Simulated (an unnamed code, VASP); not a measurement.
## Zr (Zirconium): VASP beside the unnamed code

Wanted: the spread between two codes on one cell, functional and k mesh. The cell is taken from a series of runs on this material, whose earlier steps may have relaxed, scaled, displaced or heated it; both programs get it as it stands.

Method: plane waves, with VASP 6.6.1 beside it; PBEsol, in the unnamed code.

**1. The structure**

Symmetry: P6_3/mmc, No. 194, hexagonal system. Conventional cell: a = 3.205 Å, b = 3.205 Å, c = 5.016 Å, α = 90.00°, β = 90.00°, γ = 120.00°. Nearest to Zr lie 12 Zr at 3.12 to 3.21 Å.

As a file:

```cif
data_structure
_symmetry_space_group_name_H-M 'P6_3/mmc'
_symmetry_Int_Tables_number 194
_cell_length_a 3.2054
_cell_length_b 3.2054
_cell_length_c 5.0155
_cell_angle_alpha 90.000
_cell_angle_beta 90.000
_cell_angle_gamma 120.000
_cell_volume 44.63
loop_
_atom_site_label
_atom_site_type_symbol
_atom_site_symmetry_multiplicity
_atom_site_Wyckoff_symbol
_atom_site_fract_x
_atom_site_fract_y
_atom_site_fract_z
_atom_site_occupancy
Zr1 Zr 2 c 0.33333 0.66667 0.25000 1
```

**2. VASP: zone-centre phonons, PBEsol, pair 1**

Second derivatives magnify differences that forces hide, and they need a tight electronic threshold.

Lines of VASP's logs that name or quote its potential files are left out.

INCAR reads:

```
SYSTEM = Zr
PREC = Accurate
ENCUT = 500
EDIFF = 1E-08
NELM = 120
ISMEAR = 1
SIGMA = 0.2
LREAL = .FALSE.
ALGO = Normal
GGA = PS
NBANDS = 18
LASPH = .TRUE.
LORBIT = 11
LWAVE = .FALSE.
LCHARG = .FALSE.
ISIF = 2
IBRION = 8
GGA_COMPAT = .FALSE.
KPAR = 2
```

POSCAR reads:

```
Zr
1.0
    3.2054111589      0.0000000000      0.0000000000
   -1.6027055795      2.7759674932      0.0000000000
    0.0000000000      0.0000000000      5.0155333176
Zr
2
Direct
    0.3333328408      0.6666661742      0.2500000000
    0.6666661742      0.3333328408      0.7500000000
```

KPOINTS reads:

```
Automatic mesh
0
Gamma
15 15 8
0 0 0
```

PAW data sets: Zr_sv (PBE family, release 64).

The run is started by

```bash
> mpirun -np 2 vasp_std
```

Numbers of over 12 decimals in the logs are rounded to 6 here.

The program printed:

```text
[banner, memory and clock lines left out]
running    2 mpi-ranks, on    1 nodes
 distrk:  each k-point on    1 cores,    2 groups
 distr:  one band on    1 cores,    1 groups

 POSCAR found type information on POSCAR Zr
 POSCAR found :  1 types and       2 ions
|                                                                             |
|               ----> ADVICE to this user running VASP <----                  |
|                                                                             |
|     You enforced a specific xc type in the INCAR file but a different       |
|     [... a line on the potential file left out ...]
|     I HOPE YOU KNOW WHAT YOU ARE DOING!                                     |
|                                                                             |

 LDA part: xc-table for (Slater+PW92), standard interpolation
 POSCAR, INCAR and KPOINTS ok, starting setup
 FFT: planning ... GRIDC
 FFT: planning ... GRID_SOFT
 FFT: planning ... GRID
 WAVECAR not read
 entering main loop
       N       E                     dE             d eps       ncg     rms          rms(c)
DAV:   1     0.210869036346E+03    0.21087E+03   -0.13142E+04  4860   0.129E+03
DAV:   2    -0.314286640212E+01   -0.21401E+03   -0.21065E+03  5708   0.378E+02
DAV:   3    -0.185395488736E+02   -0.15397E+02   -0.15268E+02  8790   0.731E+01
DAV:   4    -0.189253441346E+02   -0.38580E+00   -0.38545E+00  5734   0.119E+01
DAV:   5    -0.189359495457E+02   -0.10605E-01   -0.10601E-01  7244   0.142E+00    0.163E+01
DAV:   6    -0.182803234511E+02    0.65563E+00   -0.98728E-01  5230   0.781E+00    0.657E+00
DAV:   7    -0.181491409059E+02    0.13118E+00   -0.65690E-01  7094   0.547E+00    0.116E+00
DAV:   8    -0.181533546733E+02   -0.42138E-02   -0.37607E-02  6302   0.158E+00    0.283E-01
DAV:   9    -0.181536306430E+02   -0.27597E-03   -0.15923E-03  6280   0.375E-01    0.280E-02
DAV:  10    -0.181536035292E+02    0.27114E-04   -0.47753E-05  7176   0.422E-02    0.243E-02
DAV:  11    -0.181536038287E+02   -0.29946E-06   -0.10136E-05  5414   0.374E-02    0.260E-03
DAV:  12    -0.181536038218E+02    0.68740E-08   -0.36023E-07  6642   0.403E-03    0.243E-03
DAV:  13    -0.181536035706E+02    0.25119E-06   -0.45341E-08  4806   0.177E-03    0.673E-04
DAV:  14    -0.181536035465E+02    0.24152E-07   -0.53229E-09  3004   0.900E-04    0.252E-04
DAV:  15    -0.181536035524E+02   -0.59431E-08   -0.14275E-09  2870   0.426E-04
   1 F= -.18153604E+02 E0= -.18154083E+02  d E =0.143918E-02
 Linear response reoptimize wavefunctions to high precision
DAV:   1    -0.181536035532E+02   -0.76261E-09   -0.57898E-10  2976   0.285E-04
DAV:   2    -0.181536035532E+02    0.22737E-11   -0.17020E-10  2808   0.116E-04
 Linear response DOF=           2
 Linear response progress:
  Degree of freedom:   1/  2
       N       E                     dE             d eps       ncg     rms          rms(c)
 HAMIL_LR internal error: the vector H(1)-e(1) S(1) |phi(0)> is not orthogonal t
 HAMIL_LR internal error: the vector H(1)-e(1) S(1) |phi(0)> is not orthogonal t
 o |phi(0)>         480          10  1.114129696856265E-004
 HAMIL_LR internal error: the vector H(1)-e(1) S(1) |phi(0)> is not orthogonal t
 o |phi(0)>         482           8 -1.020041525115144E-004
 HAMIL_LR internal error: the vector H(1)-e(1) S(1) |phi(0)> is not orthogonal t
 o |phi(0)>         482          10  1.110443983748698E-004
 HAMIL_LR internal error: the vector H(1)-e(1) S(1) |phi(0)> is not orthogonal t
 o |phi(0)>         484           8 -1.019182839765175E-004
 HAMIL_LR internal error: the vector H(1)-e(1) S(1) |phi(0)> is not orthogonal t
 o |phi(0)>         484          10  1.070390347679469E-004
 HAMIL_LR internal error: the vector H(1)-e(1) S(1) |phi(0)> is not orthogonal t
 o |phi(0)>         486           8 -1.018233080775145E-004
 HAMIL_LR internal error: the vector H(1)-e(1) S(1) |phi(0)> is not orthogonal t
 o |phi(0)>         488           8 -1.017321895236338E-004
 HAMIL_LR internal error: the vector H(1)-e(1) S(1) |phi(0)> is not orthogonal t
 o |phi(0)>         490           8 -1.016623366480850E-004
 HAMIL_LR internal error: the vector H(1)-e(1) S(1) |phi(0)> is not orthogonal t
 o |phi(0)>         492           8 -1.016249106405601E-004
 HAMIL_LR internal error: the vector H(1)-e(1) S(1) |phi(0)> is not orthogonal t
 o |phi(0)>         496          10  1.066995120437356E-004
 HAMIL_LR internal error: the vector H(1)-e(1) S(1) |phi(0)> is not orthogonal t
 o |phi(0)>         502           9  1.172176572708933E-004
 HAMIL_LR internal error: the vector H(1)-e(1) S(1) |phi(0)> is not orthogonal t
 o |phi(0)>         481           6 -1.076339465534010E-004
 HAMIL_LR internal error: the vector H(1)-e(1) S(1) |phi(0)> is not orthogonal t
 o |phi(0)>         481           7 -1.104126447916140E-004
 HAMIL_LR internal error: the vector H(1)-e(1) S(1) |phi(0)> is not orthogonal t
[...]
o |phi(0)>         483           9  1.581481666492399E-004
 HAMIL_LR internal error: the vector H(1)-e(1) S(1) |phi(0)> is not orthogonal t
 o |phi(0)>         480          10  1.111796065894856E-004
 HAMIL_LR internal error: the vector H(1)-e(1) S(1) |phi(0)> is not orthogonal t
 o |phi(0)>         485           7 -1.099922447291451E-004
 HAMIL_LR internal error: the vector H(1)-e(1) S(1) |phi(0)> is not orthogonal t
[...]
HAMIL_LR internal error: the vector H(1)-e(1) S(1) |phi(0)> is not orthogonal t
 o |phi(0)>         480           8 -1.017907463734617E-004
 HAMIL_LR internal error: the vector H(1)-e(1) S(1) |phi(0)> is not orthogonal t
 o |phi(0)>         480          10  1.111796254460425E-004
 HAMIL_LR internal error: the vector H(1)-e(1) S(1) |phi(0)> is not orthogonal t
 o |phi(0)>         482           8 -1.017333154572014E-004
 HAMIL_LR internal error: the vector H(1)-e(1) S(1) |phi(0)> is not orthogonal t
 o |phi(0)>         482          10  1.108143744879900E-004
 HAMIL_LR internal error: the vector H(1)-e(1) S(1) |phi(0)> is not orthogonal t
 o |phi(0)>         484           8 -1.016483968951229E-004
 HAMIL_LR internal error: the vector H(1)-e(1) S(1) |phi(0)> is not orthogonal t
 o |phi(0)>         484          10  1.068196385703452E-004
 HAMIL_LR internal error: the vector H(1)-e(1) S(1) |phi(0)> is not orthogonal t
 o |phi(0)>         486           8 -1.015544923686005E-004
 HAMIL_LR internal error: the vector H(1)-e(1) S(1) |phi(0)> is not orthogonal t
 o |phi(0)>         488           8 -1.014643835281979E-004
 HAMIL_LR internal error: the vector H(1)-e(1) S(1) |phi(0)> is not orthogonal t
 o |phi(0)>         490           8 -1.013953074909292E-004
 HAMIL_LR internal error: the vector H(1)-e(1) S(1) |phi(0)> is not orthogonal t
 o |phi(0)>         492           8 -1.013583024603124E-004
 HAMIL_LR internal error: the vector H(1)-e(1) S(1) |phi(0)> is not orthogonal t
 o |phi(0)>         481           6 -1.073732715745602E-004
 HAMIL_LR internal error: the vector H(1)-e(1) S(1) |phi(0)> is not orthogonal t
 o |phi(0)>         481           7 -1.101437919247405E-004
 HAMIL_LR internal error: the vector H(1)-e(1) S(1) |phi(0)> is not orthogonal t
 o |phi(0)>         481           9  1.649234437672651E-004
 HAMIL_LR internal error: the vector H(1)-e(1) S(1) |phi(0)> is not orthogonal t
 o |phi(0)>         496          10  1.064818298439994E-004
 HAMIL_LR internal error: the vector H(1)-e(1) S(1) |phi(0)> is not orthogonal t
 o |phi(0)>         483           7 -1.100799610345301E-004
 HAMIL_LR internal error: the vector H(1)-e(1) S(1) |phi(0)> is not orthogonal t
 o |phi(0)>         483           9  1.581481992090940E-004
 HAMIL_LR internal error: the vector H(1)-e(1) S(1) |phi(0)> is not orthogonal t
 o |phi(0)>         485           7 -1.099922272764981E-004
 HAMIL_LR internal error: the vector H(1)-e(1) S(1) |phi(0)> is not orthogonal t
 o |phi(0)>         485           9  1.402754331951972E-004
 HAMIL_LR internal error: the vector H(1)-e(1) S(1) |phi(0)> is not orthogonal t
 o |phi(0)>         487           7 -1.098976270214663E-004
 HAMIL_LR internal error: the vector H(1)-e(1) S(1) |phi(0)> is not orthogonal t
 o |phi(0)>         502           9  1.170006222212527E-004
 HAMIL_LR internal error: the vector H(1)-e(1) S(1) |phi(0)> is not orthogonal t
 o |phi(0)>         487           9  1.065721830894178E-004
 HAMIL_LR internal error: the vector H(1)-e(1) S(1) |phi(0)> is not orthogonal t
 o |phi(0)>         489           7 -1.098106301029586E-004
 HAMIL_LR internal error: the vector H(1)-e(1) S(1) |phi(0)> is not orthogonal t
 o |phi(0)>         491           7 -1.097509534273497E-004
 HAMIL_LR internal error: the vector H(1)-e(1) S(1) |phi(0)> is not orthogonal t
 o |phi(0)>         493           7 -1.097359499443104E-004
 HAMIL_LR internal error: the vector H(1)-e(1) S(1) |phi(0)> is not orthogonal t
 o |phi(0)>         495           6 -1.378408154529553E-004
 HAMIL_LR internal error: the vector H(1)-e(1) S(1) |phi(0)> is not orthogonal t
 o |phi(0)>         495           9  1.164197559626601E-004
 HAMIL_LR internal error: the vector H(1)-e(1) S(1) |phi(0)> is not orthogonal t
 o |phi(0)>         497           6 -1.090986346010403E-004
 HAMIL_LR internal error: the vector H(1)-e(1) S(1) |phi(0)> is not orthogonal t
 o |phi(0)>         497           9  1.421906700168687E-004
 HAMIL_LR internal error: the vector H(1)-e(1) S(1) |phi(0)> is not orthogonal t
 o |phi(0)>         526          18  1.055867133397228E-004
RMM:  18    -0.631001076004E+00   -0.87325E-07    0.95786E-07 54271   0.780E-04    0.241E-04
 first order change of Fermi-energy   0.34209E-04
 force on displaced ion       1 direction 1 :  -0.779  -0.002   0.000
 Linear response progress:
  Degree of freedom:   2/  2
       N       E                     dE             d eps       ncg     rms          rms(c)
RMM:   1    -0.786798421104E+00   -0.78680E+00    0.29726E+00  7561   0.135E+01
RMM:   2    -0.736413685818E+00    0.50385E-01   -0.26528E-01 11170   0.277E+00    0.261E-01
RMM:   3    -0.739478528132E+00   -0.30648E-02   -0.45237E-02 13695   0.998E-01    0.908E-02
RMM:   4    -0.742254154255E+00   -0.27756E-02   -0.60609E-03 15499   0.365E-01    0.329E-02
RMM:   5    -0.742566046649E+00   -0.31189E-03   -0.14034E-03 16623   0.164E-01    0.211E-02
RMM:   6    -0.742361595400E+00    0.20445E-03    0.46827E-04 16857   0.707E-02    0.126E-02
RMM:   7    -0.742333218360E+00    0.28377E-04   -0.70199E-05 16991   0.382E-02    0.601E-03
RMM:   8    -0.742330943644E+00    0.22747E-05   -0.14139E-04 16795   0.213E-02    0.152E-03
RMM:   9    -0.742308828721E+00    0.22115E-04   -0.71790E-05 17425   0.118E-02    0.408E-04
RMM:  10    -0.742305406075E+00    0.34226E-05   -0.30144E-05 17657   0.688E-03    0.254E-04
RMM:  11    -0.742306976807E+00   -0.15707E-05   -0.33198E-05 17713   0.416E-03    0.169E-04
RMM:  12    -0.742308648872E+00   -0.16721E-05   -0.24149E-05 17276   0.300E-03    0.795E-05
RMM:  13    -0.742309263608E+00   -0.61474E-06   -0.21212E-05 17707   0.217E-03    0.668E-05
RMM:  14    -0.742308922614E+00    0.34099E-06   -0.11895E-05 16902   0.169E-03    0.161E-05
RMM:  15    -0.742309042043E+00   -0.11943E-06   -0.12257E-05 17797   0.132E-03    0.347E-05
RMM:  16    -0.742308696975E+00    0.34507E-06   -0.75706E-06 18076   0.106E-03    0.513E-05
RMM:  17    -0.742308821727E+00   -0.12475E-06   -0.77759E-06 17664   0.879E-04    0.682E-05
RMM:  18    -0.742308572098E+00    0.24963E-06   -0.49771E-06 17542   0.738E-04    0.764E-05
RMM:  19    -0.742308511991E+00    0.60107E-07   -0.41689E-06 17636   0.629E-04    0.892E-05
RMM:  20    -0.742308372069E+00    0.13992E-06   -0.24249E-06 17203   0.543E-04    0.960E-05
RMM:  21    -0.742308374684E+00   -0.26150E-08   -0.12121E-06 15809   0.484E-04    0.907E-05
 first order change of Fermi-energy  -0.13461E-03
 force on displaced ion       1 direction 3 :  -0.000  -0.000  -5.054
 Linear response finished
```

Hardware: 2 MPI ranks of AMD EPYC 9R45 (Zen 5), shared host.

Parts of OUTCAR (step 2):

```text
ion  position               nearest neighbor table
   1  0.333  0.667  0.250-   2 3.12   2 3.12   2 3.12   2 3.12   2 3.12   2 3.12
   2  0.667  0.333  0.750-   1 3.12   1 3.12   1 3.12   1 3.12   1 3.12   1 3.12

  LATTYP: Found a hexagonal cell.
 ALAT       =     3.2054111589
 C/A-ratio  =     1.5647082602

 Subroutine GETGRP returns: Found 24 space group operations
 (whereof 12 operations were pure point group operations)

The static configuration has the point symmetry D_3d.
 The point group associated with its full space group is D_6h.

 Found    135 irreducible k-points:

   k-points           NKPTS =    135   k-points in BZ     NKDIM =    135   number of bands    NBANDS=     18

   dimension x,y,z NGX =    24 NGY =   24 NGZ =   40
   dimension x,y,z NGXF=    48 NGYF=   48 NGZF=   80

   ENCUT  =  500.0 eV  36.75 Ry    6.06 a.u.   5.84  5.84  9.14*2*pi/ulx,y,z

   NELECT =      24.0000    total number of electrons

 k-points in reciprocal lattice and weights: Automatic mesh
   0.00000000  0.00000000  0.00000000       0.001
   0.06666667  0.00000000  0.00000000       0.003
   0.13333333  0.00000000  0.00000000       0.003
   0.20000000  0.00000000  0.00000000       0.003
   0.26666667  0.00000000  0.00000000       0.003
   0.33333333  0.00000000  0.00000000       0.003
   0.40000000 -0.00000000  0.00000000       0.003
   0.46666667 -0.00000000  0.00000000       0.003
   0.06666667  0.06666667  0.00000000       0.003
[...]
0.33333333  0.26666667  0.50000000       0.007
   0.33333333  0.33333333  0.50000000       0.001

 average (electrostatic) potential at core
       1 -73.8518       2 -73.8518

  Total        0.0095381      0.0095381      0.7610216     -0.0000000      0.0000000      0.0000000
  in kB        0.3424195      0.3424195     27.3207314     -0.0000000      0.0000000      0.0000000
  external PRESSURE =       9.3351901 kB  Pullay stress =       0.0000000 kB

  energy-cutoff  :      500.00
  volume of cell :       44.63
      direct lattice vectors                 reciprocal lattice vectors
     3.205411159  0.000000000  0.000000000     0.311972459  0.180117383  0.000000000
    -1.602705580  2.775967493  0.000000000     0.000000000  0.360234766  0.000000000
     0.000000000  0.000000000  5.015533318     0.000000000  0.000000000  0.199380592

 POSITION                                       TOTAL-FORCE (eV/Angst)
 -----------------------------------------------------------------------------------
     -0.00000      1.85064      1.25388        -0.000000     -0.000000      0.000000
      1.60270      0.92532      3.76165         0.000000      0.000000     -0.000000
 -----------------------------------------------------------------------------------
    total drift:                                0.002827      0.004896      0.000000

 Eigenvectors and eigenvalues of the dynamical matrix
 ----------------------------------------------------

   1 f  =    5.204148 THz    32.698629 2PiTHz  173.591706 cm-1    21.522619 meV
             X         Y         Z           dx          dy          dz
     -0.000001  1.850644  1.253883     0.000000   -0.000000    0.707107
      1.602705  0.925321  3.761650     0.000000    0.000000   -0.707107

   2 f  =    2.043375 THz    12.838905 2PiTHz   68.159659 cm-1     8.450717 meV
             X         Y         Z           dx          dy          dz
     -0.000001  1.850644  1.253883    -0.404132    0.580239   -0.000000
      1.602705  0.925321  3.761650     0.404132   -0.580239   -0.000000

   3 f  =    2.043375 THz    12.838905 2PiTHz   68.159659 cm-1     8.450717 meV
             X         Y         Z           dx          dy          dz
     -0.000001  1.850644  1.253883    -0.580239   -0.404132    0.000000
      1.602705  0.925321  3.761650     0.580239    0.404132    0.000000

   4 f  =    0.000000 THz     0.000000 2PiTHz    0.000003 cm-1     0.000000 meV
             X         Y         Z           dx          dy          dz
     -0.000001  1.850644  1.253883     0.002021    0.056858    0.704814
      1.602705  0.925321  3.761650     0.002021    0.056858    0.704814

   5 f  =    0.000000 THz     0.000000 2PiTHz    0.000002 cm-1     0.000000 meV
             X         Y         Z           dx          dy          dz
     -0.000001  1.850644  1.253883     0.073295    0.701004   -0.056761
      1.602705  0.925321  3.761650     0.073295    0.701004   -0.056761

   6 f  =    0.000000 THz     0.000000 2PiTHz    0.000001 cm-1     0.000000 meV
             X         Y         Z           dx          dy          dz
     -0.000001  1.850644  1.253883     0.703295   -0.073220    0.003890
      1.602705  0.925321  3.761650     0.703295   -0.073220    0.003890

 ELASTIC MODULI CONTR FROM IONIC RELAXATION (kBar)
 Direction    XX          YY          ZZ          XY          YZ          ZX
 --------------------------------------------------------------------------------
 XX         -91.1338     91.1338      0.0000      0.0000      0.0000     -0.0000
 YY          91.1338    -91.1338     -0.0000      0.0000     -0.0000      0.0000
 ZZ           0.0000     -0.0000     -0.0000     -0.0000     -0.0000      0.0000
 XY           0.0000      0.0000     -0.0000    -91.1338     -0.0000      0.0000
 YZ           0.0000     -0.0000     -0.0000     -0.0000     -0.0000      0.0000
 ZX          -0.0000      0.0000      0.0000      0.0000      0.0000     -0.0000
 --------------------------------------------------------------------------------
```

(Continued in part 2 of 2.)

[Lines on the potential files, build, host, timing and source positions are cut from VASP's logs without a mark.]

[Logs are printed without paths, hosts, clocks, repeated set-up lines and the standing remarks that a program may print on its own settings, such as how far it seeks lower states.]

[Hosts, paths, dates, database ids (printed as entryN), source tags and the programs' standing remarks are cut or masked in the printed files.]

[VASP runs that did not converge can be left out without a line of their own.]
